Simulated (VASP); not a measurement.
# A VASP study of TiCo (optB86b-vdW): structure first, properties next, part 2 of 2

Wanted: the relaxed cell of TiCo and its properties. The start is a computed cell from the Materials Project.

VASP 6.6.1, plane waves and PAW; the level of theory is named at each step.

Still holding for the runs below: This run allows spin, but its moments start at zero, where symmetry between the spins tends to hold them, although Co can carry a moment. Its electron count is odd, so without a moment it is a metal by construction.

So far. Step 9 (Second relaxation): It ends with forces that vanish by symmetry and a pressure of 0.03 GPa. The volume moved by only 0.09 %, so the volume is settled. Step 10 (Density, ELF and potential (optB86b-vdW)): In this run the pressure is -0.03 GPa, small enough to go on. The relaxed cell has a = 2.943 Å (conventional setting).

## 11. Bands along the symmetry lines (optB86b-vdW) (continued)

Both spin channels agree. The electronic bands at the labelled points (eV, zero at the Fermi level; # counts the bands kept):

| point | #4 | #5 | #6 | #7 | #8 | #9 | #10 | #11 |
| --- | --- | --- | --- | --- | --- | --- | --- | --- |
| Γ | -1.54 | -1.54 | -1.54 | 0.80 | 0.80 | 2.82 | 2.82 | 2.82 |
| 0.53 of the way | -1.60 | -1.60 | -1.31 | 0.08 | 0.90 | 1.47 | 1.47 | 2.53 |
| X | -1.61 | -1.61 | -1.09 | -0.87 | 0.16 | 0.63 | 0.63 | 2.27 |
| 0.53 of the way | -2.07 | -2.01 | -1.12 | -0.24 | 0.54 | 1.38 | 1.92 | 2.52 |
| M | -2.54 | -0.61 | -0.15 | 0.77 | 0.77 | 1.26 | 2.68 | 2.68 |
| 0.47 of the way | -2.09 | -1.80 | -1.52 | 0.46 | 0.69 | 0.91 | 1.51 | 2.70 |
| Γ | -1.54 | -1.54 | -1.54 | 0.80 | 0.80 | 2.82 | 2.82 | 2.82 |
| 0.47 of the way | -2.17 | -2.17 | -2.10 | 0.78 | 0.78 | 1.64 | 1.64 | 1.77 |
| R | -2.22 | -2.22 | -2.22 | -0.58 | -0.58 | 3.25 | 3.25 | 7.42 |
| 0.47 of the way | -2.45 | -2.14 | -1.48 | -0.28 | 0.28 | 1.44 | 2.55 | 4.31 |
| X | -1.61 | -1.61 | -1.09 | -0.87 | 0.16 | 0.63 | 0.63 | 2.27 |
| jump to M | -2.54 | -0.61 | -0.15 | 0.77 | 0.77 | 1.26 | 2.68 | 2.68 |
| 0.47 of the way | -2.62 | -0.92 | -0.92 | -0.60 | -0.18 | 1.89 | 3.20 | 5.14 |
| R | -2.22 | -2.22 | -2.22 | -0.58 | -0.58 | 3.25 | 3.25 | 7.42 |

Of the projections kept (Ti, Co), the largest for each band there; the rest of the weight can lie on other orbitals:

| point | #4 | #5 | #6 | #7 | #8 | #9 | #10 | #11 |
| --- | --- | --- | --- | --- | --- | --- | --- | --- |
| Γ | Co 0.88 | Co 0.88 | Co 0.88 | Ti 0.57 | Ti 0.57 | Ti 0.86 | Ti 0.86 | Ti 0.86 |
| X | Co 0.98 | Co 0.98 | Co 1.00 | Ti 1.00 | Co 0.96 | Ti 0.93 | Ti 0.93 | Ti 1.00 |
| M | Co 0.78 | Co 1.00 | Co 0.79 | Co 0.60 | Co 0.60 | Ti 0.65 | Ti 0.71 | Ti 0.71 |
| Γ | Co 0.88 | Co 0.88 | Co 0.88 | Ti 0.57 | Ti 0.57 | Ti 0.86 | Ti 0.86 | Ti 0.86 |
| R | Ti 0.75 | Ti 0.75 | Ti 0.75 | Co 1.00 | Co 1.00 | Ti 1.00 | Ti 1.00 | Co 1.00 |
| X | Co 0.98 | Co 0.98 | Co 1.00 | Ti 1.00 | Co 0.96 | Ti 0.93 | Ti 0.93 | Ti 1.00 |

There is no gap at this level.

Of the bands kept, 2 cross the Fermi level on this path.

## 12. Total and projected DOS (optB86b-vdW)

Here the states are counted by energy and projected on the atoms. The mesh is finer than in the run before.

Input file INCAR:

```
SYSTEM = TiCo
PREC = Accurate
ENCUT = 400
EDIFF = 1E-06
NELM = 100
ISMEAR = -5
SIGMA = 0.2
LREAL = .FALSE.
ALGO = Normal
GGA = MK
AGGAC = 0
LUSE_VDW = .TRUE.
PARAM1 = 0.1234
PARAM2 = 1
LASPH = .TRUE.
NBANDS = 23
ISPIN = 2
MAGMOM = 0 -0
LMAXMIX = 4
LORBIT = 11
LWAVE = .FALSE.
LCHARG = .FALSE.
KPAR = 4
NEDOS = 2001
```

Input file POSCAR:

```
TiCo
1.0
    2.9425981906      0.0000000000      0.0000000000
    0.0000000000      2.9425981906      0.0000000000
    0.0000000000      0.0000000000      2.9425981906
Ti Co
1 1
Direct
    0.0000000000      0.0000000000      0.0000000000
    0.5000000000      0.5000000000      0.5000000000
```

Input file KPOINTS:

```
Automatic mesh
0
Gamma
11 11 11
0 0 0
```

Potentials, in the order of the species: Ti_sv and Co (PBE family, release 64).

Launch:

```
> mpirun -np 4 vasp_std
```

Elapsed: 13 s, on 4 MPI ranks of Intel Xeon 6975P-C (Granite Rapids), shared host; peak memory 1 GiB; 51 s of CPU time.

With tetrahedra the forces and stress of a metal are not exact derivatives of the energy.

Numbers from this step:

* SCF cycles: 17
* irreducible k-points: 56
* free energy (TOTEN): -10.52 eV
* Fermi energy: 10.41 eV
* pressure: 0.1368 GPa
* DOS at the Fermi level: 3.354 states/eV/cell

The density of states has structure finer than the step of the table below, so its rows give means over 1 eV, whole bins alone (the curve runs from -12.0 to 7.94 eV). Peaks (eV: height): total -3.4: 4.29, -2.5: 7.67, -1.7: 6.84, 2.5: 5.46; Co d -3.4: 2.06, -2.5: 5.19, -1.7: 5.05, -0.2: 1.78; Ti d -2.5: 1.30, 0.8: 2.14, 1.1: 2.11, 2.5: 4.17; Co p -3.4: 0.194, -1.6: 0.296, 0.7: 0.183, 1.0: 0.169; Co s -4.4: 0.382, 0.0: 0.131.

States under -12.0 eV and over 7.9 eV are left out; both spin channels agree and are summed. Density of states against energy, zero at the Fermi level; means over each step; values in states/eV/cell:

| energy (eV) | total | Co d | Ti d | Co p | Co s | Ti p | Ti s |
| --- | --- | --- | --- | --- | --- | --- | --- |
| -9 | 0 | 0 | 0 | 0 | 0 | 0 | 0 |
| -8 | 0.00898 | 0 | 0 | 7.5e-5 | 0.00308 | 7.5e-5 | 0.00179 |
| -7 | 0.124 | 4.5e-4 | 4.5e-4 | 0.00317 | 0.0402 | 0.00275 | 0.0228 |
| -6 | 0.242 | 0.00553 | 0.00478 | 0.0113 | 0.0703 | 0.0101 | 0.0375 |
| -5 | 0.508 | 0.0525 | 0.0421 | 0.0243 | 0.125 | 0.0272 | 0.0489 |
| -4 | 1.56 | 0.501 | 0.294 | 0.0572 | 0.185 | 0.0446 | 0.0637 |
| -3 | 3.22 | 1.88 | 0.536 | 0.106 | 0.0339 | 0.0554 | 0.0602 |
| -2 | 5.16 | 3.61 | 0.679 | 0.158 | 0.0305 | 0.106 | 0.0128 |
| -1 | 1.20 | 0.768 | 0.126 | 0.0746 | 0.0162 | 0.0415 | 0.00767 |
| 0 | 2.72 | 1.28 | 0.951 | 0.105 | 0.0552 | 0.0404 | 0.00994 |
| 1 | 3.18 | 0.742 | 1.86 | 0.133 | 0.0154 | 0.0581 | 0.00690 |
| 2 | 2.28 | 0.341 | 1.70 | 0.0424 | 0.00296 | 0.0172 | 0.00675 |
| 3 | 1.43 | 0.225 | 1.06 | 0.0245 | 0.00249 | 0.0237 | 0.00660 |
| 4 | 0.736 | 0.0603 | 0.453 | 0.0620 | 0.00590 | 0.0386 | 0.0256 |
| 5 | 0.695 | 0.0633 | 0.344 | 0.0831 | 0.0113 | 0.0578 | 0.0225 |
| 6 | 0.494 | 0.0505 | 0.190 | 0.0747 | 0.0110 | 0.0566 | 0.0123 |
| 7 | 0.320 | 0.0325 | 0.0947 | 0.0568 | 0.0118 | 0.0439 | 0.00602 |

The finer mesh and the other smearing move the Fermi level by +0.04 eV from the 8×8×8 run, a small shift, which tests the Fermi level alone. Of the states within 0.3 eV of the Fermi level, the largest shares in the PAW spheres are Co d 50 % and Ti d 31 %. The rest lies in smaller channels or between the spheres.

## 13. Electric field gradients (optB86b-vdW)

Field gradients probe how far the charge around each nucleus departs from cubic symmetry; LASPH keeps the non-spherical terms inside the spheres.

INCAR, as its differences from that of step 12:

```diff
@@ -3,5 +3,5 @@
 ENCUT = 400
-EDIFF = 1E-06
+EDIFF = 1E-07
 NELM = 100
-ISMEAR = -5
+ISMEAR = 1
 SIGMA = 0.2
@@ -15,3 +15,3 @@
 LASPH = .TRUE.
-NBANDS = 23
+NBANDS = 17
 ISPIN = 2
@@ -23,2 +23,2 @@
 KPAR = 4
-NEDOS = 2001
+LEFG = .TRUE.
```

POSCAR is that of step 12.

Input file KPOINTS:

```
Automatic mesh
0
Gamma
8 8 8
0 0 0
```

Launch:

```
> mpirun -np 4 vasp_std
```

Wall time 11 s (4 MPI ranks); peak memory 0.93 GiB; 40 s of CPU time.

Numbers from this step:

```yaml
bands: 17
irreducible_k_points: 35
free_energy_toten: -10.53 eV
fermi_energy: 10.38 eV
pressure: -0.02035 GPa
```

Electric field gradients, by row:

| atom | Vxx (V/Å²) | Vyy (V/Å²) | Vzz (V/Å²) | asymmetry |
| --- | --- | --- | --- | --- |
| Ti1 | 0 | 0 | 0 | - |
| Co2 | 0 | 0 | 0 | - |

All gradients vanish within the noise.

The run ends at a pressure of -0.02 GPa.

## 14. Summary of results

* relaxed volume: 12.74 Å³/atom
* relaxed conventional cell a, b, c: 2.943, 2.943, 2.943 Å
* space group after relaxing, within 0.02 Å: Pm-3m (No. 221)
* moment of the cell: 0 μB
* band gap: none, a metal
* DOS at the Fermi level: 3.35 states/eV/cell
* largest field gradient Vzz: zero within the noise on all sites

In words: With optB86b-vdW, TiCo relaxes to 12.74 Å³/atom in space group Pm-3m (held by the symmetry of the run) and comes out as a metal. Bands along the symmetry lines (optB86b-vdW): Of the bands kept, 2 cross the Fermi level on this path. The k-sampling is coarse for a metal, so the Fermi level, pressures and the shape of the cell carry errors. With an odd electron count and no spin the cell is a metal by construction. No search among competing phases was made, and a listed structure need not be the one stable at ambient conditions. All values are for a static lattice at zero temperature.

[Lines on the potential files, build, host, timing and source positions are cut from VASP's logs without a mark.]

[Logs are printed without paths, hosts, clocks, repeated set-up lines and the standing remarks that a program may print on its own settings, such as how far it seeks lower states.]

[Hosts, paths, dates, database ids (printed as entryN), source tags and the programs' standing remarks are cut or masked in the printed files.]

[A measured line is paired with the nearest computed mode of its activity, which favours agreement.]

[In band tables of VASP the shares of atoms and orbitals are scaled to a sum of 1 inside the atoms' spheres.]
